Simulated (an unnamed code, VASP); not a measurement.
## Ru (Ruthenium) in two plane-wave programs

Aim: how closely do two programs agree when they are given the same cell, functional and k mesh? The cell is taken from a series of runs on this material, whose earlier steps may have relaxed, scaled, displaced or heated it; both programs get it as it stands.

Calculated with the unnamed code; plane waves, with VASP 6.6.1 beside it; BLYP with D3(BJ).

### 1. The structure

Symmetry: P6_3/mmc, No. 194, hexagonal system. The conventional cell has a = 2.706 Å, b = 2.706 Å, c = 4.282 Å, α = 90.00°, β = 90.00°, γ = 120.00°. Nearest to Ru lie 12 Ru at 2.65 to 2.71 Å.

### 2. The unnamed code: relaxation of cell and atoms, BLYP with D3(BJ)

The unnamed code runs on its default PAW (the set named soft_2) files.

The relaxed volume is the usual yardstick between codes: in a stiff, nearly cubic crystal its relative difference is about their pressure difference at one cell divided by the bulk modulus.

input.yaml reads:

```yaml
crystal:
  lattice:
    - [2.7058, 0.0, 0.0]
    - [-1.3529, 2.3432915376, 0.0]
    - [0.0, 0.0, 4.2819]
  atoms:
    - { symbol: Ru, position: [0.3333333333, 0.6666666667, 0.25] }
    - { symbol: Ru, position: [0.6666666667, 0.3333333333, 0.75] }
kpoints:
  mp_grid: { grid: [15, 15, 8] }
hamiltonian:
  xc: blyp
  dispersion: d3bj
scf:
  occupations: { method: gaussian, width: 0.1 }
output:
  forces: true
  stress: true
  eigenvalues: true
relax:
  adjacent_minimum: "off"
  f_tol: 0.005
  max_steps: 60
  cell: { stress_tol: 0.03 }
```

On the command line:

```sh
> dft run input.yaml --threads 4 --pin off --max-ram 8192MiB --backend cpu --events-out ev --progress --plain --runs-dir out
```

Numbers of over 12 decimals in the logs are rounded to 6 here.

The program printed:

```text
Engine: dft, aarch64-unknown-linux-gnu
Pseudopotentials: kind: paw
Pseudopotential: Ru, paw, valence charge 16, recommended cutoff 420 eV (normal), Ru.paw
Functional definition: BLYP
  parameter beta = 0.0042
  parameter a = 0.04918
  parameter b = 0.132
  parameter c = 0.2533
  parameter d = 0.349
  exchange = b88_x(beta = beta)
  correlation = lyp_c(a = a, b = b, c = c, d = d)
Crystal: 2 atoms, lattice volume = 27.149 Å³
Basis set: ecut = 420 eV, 537 PW (Γ), exchange–correlation on 40×40×60 points (8 copies of the dense FFT grid, shifted against one another)
Bands: 20, of which v1, the nominal top of the filled ones, is band 16 counted from 1 (15 counted from 0)
Symmetry: 24 space group operations
Space group: P63/mmc (ITA 194), of the structure as read, at distance tolerance 3.0e-5 Å
k-points: 135 of 1800
Non-local potential: Ru, projectors of the file, l = 0: 3, l = 1: 2, l = 2: 2, l = 3: 1
PAW form: soft (Blöchl's): semilocal exchange-correlation on the pseudo side does not see the compensation charge
PAW frozen core: Ru, regenerated for the run's functional, and the local potential with it (the file was generated under x = pbe(κ = 0.804, μ = 0.219515), c = pbe(β = 0.066725))
PAW one-centre angular grid: Ru, 590 points (default); XC on 64 Gauss nodes
Initial density: superposition of atomic densities (neutral atoms: chi_scale 0, normalization atom), corrected by the library's trained network
Initial wavefunctions: pseudopotential atomic-orbital guess
Functional: x = b88, c = lyp
SCF iter   1: F=—  HF=-11787.711998 eV  |F-HF|=—  |Δ(HF+E_count)|=         —  Δρ=1.69e-2  dr2=6.93e-2  ethr=1.77e-3  ⟨swp⟩=5.0  Hψ=10461  notcnv=0
preconditioner: auto → none  [metal: Δε(μ)=0.017 eV  Ē_g=5.774 eV  σ=0.100 eV  W_gap=0.10  n_scr=8 (ndim 8)  ℏωp=28.5 eV  f_vac=0.000  D(μ)=1.61/eV (n_scr^D=22)  sad-step TF]
SCF iter   2: F=—  HF=-11787.701603 eV  |F-HF|=—  |Δ(HF+E_count)|=   1.04e-2  Δρ=9.31e-3  dr2=2.05e-2  ethr=2.16e-4  ⟨swp⟩=1.3  Hψ=3844  notcnv=0
SCF iter   3: F=—  HF=-11787.698358 eV  |F-HF|=—  |Δ(HF+E_count)|=   3.25e-3  Δρ=9.47e-4  dr2=9.94e-5  ethr=6.41e-5  ⟨swp⟩=2.0  Hψ=4108  notcnv=0
SCF iter   4: F=—  HF=-11787.698375 eV  |F-HF|=—  |Δ(HF+E_count)|=   1.76e-5  Δρ=1.45e-4  dr2=2.68e-6  ethr=3.11e-7  ⟨swp⟩=2.6  Hψ=4514  notcnv=0
SCF iter   5: F=—  HF=-11787.698375 eV  |F-HF|=—  |Δ(HF+E_count)|=   1.03e-7  Δρ=3.94e-5  dr2=1.14e-7  ethr=8.37e-9  ⟨swp⟩=2.0  Hψ=4839  notcnv=0
SCF iter   6: F=-11787.698375 eV  HF=-11787.698375 eV  |F-HF|=5.84e-9  |Δ(HF+E_count)|=   1.11e-7  Δρ=1.03e-5  dr2=1.18e-8  ethr=3.13e-10  ⟨swp⟩=5.3  Hψ=10031  notcnv=0
SCF 1 converged in 6 iterations: F = -11787.698375 eV  dr2 = 1.18e-8
  greatest PAW one-centre occupation: 0.999 electrons in one spin orbital (limit 2), on the Ru atom at site 1 (counted from 0), in its partial waves of l = 0
relax step   1: F+E_penalty+E_count = -11787.69837545 eV  Δ(F+E_penalty+E_count) = +0.000e0 eV  max|allowed force component| = 2.544e-17 eV/Å  Δτ_max = 0.0000 Å  P = +0.705 GPa  Ω = 27.149 Å³  (6 SCF iters, dr2 threshold 1.00e-7 eV, accepted)
[...]
relax step   2: F+E_penalty+E_count = -11787.69836175 eV  Δ(F+E_penalty+E_count) = +1.370e-5 eV  max|allowed force component| = 3.007e-17 eV/Å  Δτ_max = 0.0000 Å  P = -0.764 GPa  Ω = 27.279 Å³  energy of the carried Pulay correction = -3.901e-5 eV  (6 SCF iters, dr2 threshold 2.00e-7 eV, accepted)
[...]
relax step   3: F+E_penalty+E_count = -11787.69857971 eV  Δ(F+E_penalty+E_count) = -2.180e-4 eV  max|allowed force component| = 3.585e-17 eV/Å  Δτ_max = 0.0000 Å  P = -0.014 GPa  Ω = 27.213 Å³  energy of the carried Pulay correction = -1.905e-5 eV  (6 SCF iters, dr2 threshold 2.00e-7 eV, accepted)
[...]
relax step   4: F+E_penalty+E_count = -11787.69859900 eV  Δ(F+E_penalty+E_count) = -1.929e-5 eV  max|allowed force component| = 2.544e-17 eV/Å  Δτ_max = 0.0000 Å  P = -0.013 GPa  Ω = 27.213 Å³  stress off target by 2.05e-2 GPa  SCF on the basis re-selected at this cell (its energy is not comparable with the rows above)  (8 SCF iters)
basis re-selected at this cell: Δ(F+E_penalty+E_count) = -1.929e-5 eV, ΔP = +0.000 GPa vs the last step (what re-selecting the basis moved, of the pressure what is left beyond the Pulay correction that the steps carried, after the strain that the cell walked since its last selection, with what the two solves' SCF thresholds leave and, on support functions, any second-order correction that the steps lacked; it is no m [...]
SCF converged after 8 iterations
Free energy (F): -11787.698599 eV
Harris-Foulkes:  -11787.698599 eV  (|F-HF|=0.00e0)
Internal energy: -11787.690355 eV  (E = F + TS)
E sigma→0 (E₀):  -11787.694477 eV
Entropy (-TS):   -0.008244 eV (-4.122 meV/atom)
Fermi energy:    23.978515 eV
--- Per-component energies (eV) ---
  E_band       = -90.187700
  E_kinetic    = 1031.771321
  E_local      = -2529.458378  (includes V_loc(G=0)·N_el)
  E_nonlocal   = 687.048472
  E_hartree    = 816.284588
  E_xc         = -375.200070
  E_vxc        = -470.394516  (∫ρ·V_xc dr)
  E_paw        = -6956.501238  (= ΣΔE_a)
  E_vpaw       = -441.723311  (= ΣTr[D̂ρ^β])
  E_aug_tail   = -0.000463  (compensation charges beyond the density's cutoff)
  E_ewald      = -4458.917432
  E_disp       = -2.895305  (pairwise vdW)
  E_core_change = 0.178150  (= ΣΔE_core)
  E_smearing   = -0.008244  (= −TS)
  E_closure    = 0.000000  (closes the sum)
  Σ components = -11787.698599   (vs F -11787.698599, Δ=0.00e0)
--- Forces (eV/Å), atoms counted from 1 ---
  atom   1  Ru     0.00000000    -0.00000000     0.00000000
  atom   2  Ru    -0.00000000     0.00000000    -0.00000000
  max |Σ_I F_I| component: 9.25e-18 eV/Å
--- Stress (GPa, compression-positive) ---
       -0.009983       0.000000      -0.000000
        0.000000      -0.009983      -0.000000
       -0.000000      -0.000000      -0.020511
  P = ⅓ Tr σ = -0.0135 GPa (-0.135 kbar)
--- Band table (eV; the first three rows and the last of 135) ---
  k-point 0: bands = [... 12 lower, 21.5706, 22.0527, 22.0527, 22.5527, 22.5527, 25.1358, 25.1358, 25.5756]
  k-point 1: bands = [... 12 lower, 21.4869, 21.9510, 21.9510, 22.7917, 22.7917, 24.9747, 25.1431, 25.1431]
  k-point 2: bands = [... 12 lower, 21.2841, 21.7043, 21.7043, 23.3206, 23.3206, 23.6522, 25.1005, 25.1005]
  k-point 134: bands = [... 12 lower, 21.3472, 21.3472, 22.7853, 22.7853, 25.1780, 25.1780, 32.5321, 32.5321]
--- Relaxed structure (3 steps of the walk, 3 accepted, 1 SCFs on fresh bases) ---
  F+E_penalty+E_count = -11787.69859900 eV   max|allowed force component| = 2.544e-17 eV/Å   (the final SCF, on the basis selected at the relaxed cell)
  cell:  # Å, volume = 27.2126 Å³
    - [2.709635, 0, 0]
    - [-1.354818, 2.346613, 0]
    - [0, 0, 4.279736]
  atoms:
    - { symbol: Ru, position: [0.333333, 0.666667, 0.250000] }
    - { symbol: Ru, position: [0.666667, 0.333333, 0.75] }
```

Wall time 6.8 s (4 threads of Arm Neoverse N1, shared host); peak memory 0.37 GiB.

Reading the cycles: dr2 is the Hartree energy of the density residual (eV), the measure of convergence; HF is the Harris–Foulkes estimate of the energy, which meets the free energy F at convergence.

### 3. VASP: relaxation of cell and atoms, BLYP with D3(BJ)

The same cell, functional (in two slightly different forms), mesh and smearing now go to VASP, with its own data sets.

Lines of VASP's logs that name or quote its potential files are left out.

INCAR reads:

```
SYSTEM = Ru
PREC = Accurate
ENCUT = 500
EDIFF = 1E-07
NELM = 120
ISMEAR = 0
SIGMA = 0.1
LREAL = .FALSE.
ALGO = Normal
GGA = B5
ALDAX = 1
AGGAX = 1
AGGAC = 1
ALDAC = 0
IVDW = 12
VDW_S6 = 1
VDW_S8 = 2.6996
VDW_A1 = 0.4298
VDW_A2 = 4.2359
NBANDS = 20
LASPH = .TRUE.
LORBIT = 11
LWAVE = .FALSE.
LCHARG = .FALSE.
ISIF = 3
IBRION = 2
NSW = 80
EDIFFG = -0.005
GGA_COMPAT = .FALSE.
NELMIN = 4
```

POSCAR reads:

```
Ru
1.0
    2.7058000000      0.0000000000      0.0000000000
   -1.3529000000      2.3432920000      0.0000000000
    0.0000000000      0.0000000000      4.2819000000
Ru
2
Direct
    0.3333331911      0.6666663822      0.2500000000
    0.6666665955      0.3333331911      0.7500000000
```

KPOINTS reads:

```
Automatic mesh
0
Gamma
15 15 8
0 0 0
```

Potentials, in the order of the species: Ru_pv (PBE family, release 64).

On the command line:

```sh
> mpirun -np 1 vasp_std
```

The program printed:

```text
[banner, memory and clock lines left out]
running    1 mpi-ranks, on    1 nodes
 distrk:  each k-point on    1 cores,    1 groups
 distr:  one band on    1 cores,    1 groups

 POSCAR found type information on POSCAR Ru
 POSCAR found :  1 types and       2 ions
|                                                                             |
|               ----> ADVICE to this user running VASP <----                  |
|                                                                             |
|     You enforced a specific xc type in the INCAR file but a different       |
|     [... a line on the potential file left out ...]
|     I HOPE YOU KNOW WHAT YOU ARE DOING!                                     |
|                                                                             |

 LDA part: xc-table for (Slater(with rela. corr.)+VWN5), standard interpolation
 POSCAR, INCAR and KPOINTS ok, starting setup
 FFT: planning ... GRIDC
 FFT: planning ... GRID_SOFT
 FFT: planning ... GRID
 WAVECAR not read
 entering main loop
       N       E                     dE             d eps       ncg     rms          rms(c)
DAV:   1     0.282539146476E+03    0.28254E+03   -0.17456E+04  5408   0.152E+03
DAV:   2    -0.111412410361E+02   -0.29368E+03   -0.28550E+03  5548   0.453E+02
DAV:   3    -0.168677357685E+02   -0.57265E+01   -0.56725E+01  6176   0.706E+01
DAV:   4    -0.169151925382E+02   -0.47457E-01   -0.47413E-01  7016   0.595E+00
DAV:   5    -0.169158045518E+02   -0.61201E-03   -0.60983E-03  6052   0.584E-01    0.170E+01
DAV:   6    -0.158240601588E+02    0.10917E+01   -0.25917E+00  6268   0.160E+01    0.484E+00
DAV:   7    -0.157640547475E+02    0.60005E-01   -0.46321E-01  6116   0.493E+00    0.105E+00
DAV:   8    -0.157572677292E+02    0.67870E-02   -0.19994E-02  6008   0.136E+00    0.343E-01
DAV:   9    -0.157570997911E+02    0.16794E-03   -0.63965E-04  6252   0.271E-01    0.286E-02
DAV:  10    -0.157571031757E+02   -0.33847E-05   -0.10245E-04  5988   0.103E-01    0.237E-02
DAV:  11    -0.157571013037E+02    0.18721E-05   -0.11309E-05  6156   0.307E-02    0.149E-03
DAV:  12    -0.157571012457E+02    0.57988E-07   -0.76106E-08  4044   0.277E-03
   1 F= -.18659174E+02 E0= -.18655124E+02  d E =-.186592E+02
[...]
2 F= -.18654674E+02 E0= -.18650438E+02  d E =0.449987E-02
[...]
3 F= -.18659848E+02 E0= -.18655747E+02  d E =-.674496E-03
[...]
4 F= -.18659848E+02 E0= -.18655748E+02  d E =-.674414E-03
[...]
5 F= -.18659870E+02 E0= -.18655722E+02  d E =-.215655E-04
 trial-energy change:   -0.000022  1 .order   -0.000020   -0.000090    0.000050
 step:   0.5595(harm=  0.5487)  dis= 0.00000  next Energy=   -18.659878 (dE=-0.301E-04)
 bond charge predicted
       N       E                     dE             d eps       ncg     rms          rms(c)
DAV:   1    -0.157724587031E+02   -0.25496E-03   -0.27739E-03  5456   0.415E-01    0.538E-02
DAV:   2    -0.157723991308E+02    0.59572E-04   -0.80988E-05  5548   0.794E-02    0.205E-02
DAV:   3    -0.157723878338E+02    0.11297E-04   -0.29177E-05  5788   0.371E-02    0.522E-03
DAV:   4    -0.157723878642E+02   -0.30465E-07   -0.84510E-07  5888   0.107E-02
   6 F= -.18659878E+02 E0= -.18655746E+02  d E =-.300449E-04
 curvature:  -0.28 expect dE=-0.679E-06 dE for cont linesearch -0.113E-06
 trial: gam= 0.00000 g(F)=  0.196E-40 g(S)=  0.246E-05 ort =-0.661E-05 (trialstep = 0.793E+00)
 search vector abs. value=  0.246E-05
 reached required accuracy - stopping structural energy minimisation
```

Hardware: 1 MPI rank of Intel Xeon Platinum 8488C (Sapphire Rapids), shared host.

From OUTCAR (step 3):

```text
ion  position               nearest neighbor table
   1  0.333  0.667  0.250-   2 2.65   2 2.65   2 2.65   2 2.65   2 2.65   2 2.65
   2  0.667  0.333  0.750-   1 2.65   1 2.65   1 2.65   1 2.65   1 2.65   1 2.65

  LATTYP: Found a hexagonal cell.
 ALAT       =     2.7058000000
 C/A-ratio  =     1.5824894671

 Subroutine GETGRP returns: Found 24 space group operations
 (whereof 12 operations were pure point group operations)

The static configuration has the point symmetry D_3d.
 The point group associated with its full space group is D_6h.

 Found    135 irreducible k-points:

   k-points           NKPTS =    135   k-points in BZ     NKDIM =    135   number of bands    NBANDS=     20

   dimension x,y,z NGX =    20 NGY =   20 NGZ =   32
   dimension x,y,z NGXF=    40 NGYF=   40 NGZF=   64

   ENCUT  =  500.0 eV  36.75 Ry    6.06 a.u.   4.93  4.93  7.81*2*pi/ulx,y,z

   NELECT =      28.0000    total number of electrons

 k-points in reciprocal lattice and weights: Automatic mesh
   0.00000000  0.00000000  0.00000000       0.001
   0.06666667  0.00000000  0.00000000       0.003
   0.13333333  0.00000000  0.00000000       0.003
   0.20000000  0.00000000  0.00000000       0.003
   0.26666667  0.00000000  0.00000000       0.003
   0.33333333  0.00000000  0.00000000       0.003
   0.40000000  0.00000000  0.00000000       0.003
   0.46666667  0.00000000  0.00000000       0.003
   0.06666667  0.06666667  0.00000000       0.003
[...]
0.33333333  0.26666667  0.50000000       0.007
   0.33333333  0.33333333  0.50000000       0.001

 Edisp (eV)   -2.88767

 average (electrostatic) potential at core
       1 -66.8766       2 -66.8766

 E-fermi :  13.3018

 k-point     1 :       0.0000    0.0000    0.0000
  band No.  band energies     occupation
    ...
     11      10.8972      2.00000
     12      11.3795      2.00000
     13      11.3795      2.00000
     14      11.8782      2.00000
     15      11.8782      2.00000
     16      14.4516      0.00000
     17      14.4516      0.00000
     18      14.9192      0.00000
     19      23.3706      0.00000
     20      23.4282      0.00000

 k-point     2 :       0.0667    0.0000    0.0000
  band No.  band energies     occupation
    ...
     11      11.1601      2.00000
     12      11.3133      2.00000
     13      11.5015      2.00000
     14      11.7212      2.00000
     15      11.7789      2.00000
     16      13.3607      0.40488
     17      14.5135      0.00000
     18      16.2306      0.00000
     19      23.3668      0.00000
     20      23.4282      0.00000

 k-point     3 :       0.1333    0.0000    0.0000
  band No.  band energies     occupation
    ...
     12      11.2303      2.00000
     13      11.5249      2.00000
     14      11.5775      2.00000
     15      11.8572      2.00000
     16      12.5014      2.00000
     17      14.6618      0.00000
     18      17.8667      0.00000
     19      23.3507      0.00000
     20      23.4281      0.00000

 Edisp (eV)   -2.88749

  Total       0.00406     0.00406     0.00830    -0.00000     0.00000     0.00000
  in kB       0.23839     0.23839     0.48773    -0.00000     0.00000     0.00000
  external pressure =        0.32 kB  Pullay stress =        0.00 kB

  energy-cutoff  :      500.00
  volume of cell :       27.28
      direct lattice vectors                 reciprocal lattice vectors
     2.711784649  0.000000000 -0.000000000     0.368760845  0.212904131  0.000000000
    -1.355892325  2.348474861  0.000000000    -0.000000000  0.425808262  0.000000000
     0.000000000  0.000000000  4.283475168     0.000000000 -0.000000000  0.233455305

 POSITION                                       TOTAL-FORCE (eV/Angst)
 -----------------------------------------------------------------------------------
      0.00000      1.56565      1.07087        -0.000000      0.000000      0.000000
      1.35589      0.78282      3.21261         0.000000     -0.000000     -0.000000
 -----------------------------------------------------------------------------------
    total drift:                                0.000000      0.000910     -0.000000

  FREE ENERGIE OF THE ION-ELECTRON SYSTEM (eV)
  ---------------------------------------------------
  free  energy   TOTEN  =       -18.6598780044 eV

  energy  without entropy=      -18.6516139965  energy(sigma->0) =      -18.65574600

 reached required accuracy - stopping structural energy minimisation

 total charge
# of ion       s       p       d       tot
------------------------------------------
    1        0.396   6.301   6.011  12.709
    2        0.396   6.301   6.011  12.709
--------------------------------------------------
tot          0.793  12.602  12.023  25.417

[... 3 further parts left out ...]
```

Dispersion corrections of this kind ignore metallic screening and tend to overbind metals. The run keeps the 24 symmetry operations of its start, so it cannot find a distortion of lower symmetry.

### 4. Side by side

Known differences besides the potentials themselves: the data sets hold 32 valence electrons in the unnamed code (on its default PAW (the set named soft_2) files) and 28 in VASP; the cutoff is 420 eV in the unnamed code and 500 eV in VASP; the unnamed code makes its cores anew for this functional, VASP keeps those of its PBE data sets; VASP's log shows a relativistic correction to its local exchange, the unnamed code's none; the unnamed code adds a Pulay correction to the stress that steers its cell, VASP none. Total energies have different zeros and are not compared.

Compared:

| quantity | unnamed code | VASP | difference |
| --- | --- | --- | --- |
| volume (Å³) | 27.21 | 27.28 | -0.25 % |
| edge a after relaxation, in the typed setting (Å) | 2.710 | 2.712 | -0.08 % |
| edge c after relaxation, in the typed setting (Å) | 4.280 | 4.284 | -0.09 % |

### 5. Outcome

| Item | Value |
| --- | --- |
| difference in volume (relaxation of cell and atoms, BLYP with D3(BJ)) | -0.25 % |

**Reading.** The difference in volume is -0.25 % (relaxation of cell and atoms, BLYP with D3(BJ)), within the 1.2 % picked in this series as the mark of a large difference, as far as the stopping tolerances let one tell. The data sets hold unlike numbers of valence electrons (32 in the unnamed code and 28 in VASP), so part of the differences may come from the potentials. 1 further pair of this series is not shown here. How closely two codes agree says nothing of how well the functional describes the real material.

[Lines on the potential files, build, host, timing and source positions are cut from VASP's logs without a mark.]

[Logs are printed without paths, hosts, clocks, repeated set-up lines and the standing remarks that a program may print on its own settings, such as how far it seeks lower states.]

[Hosts, paths, dates, database ids (printed as entryN), source tags and the programs' standing remarks are cut or masked in the printed files.]

[VASP runs that did not converge can be left out without a line of their own.]
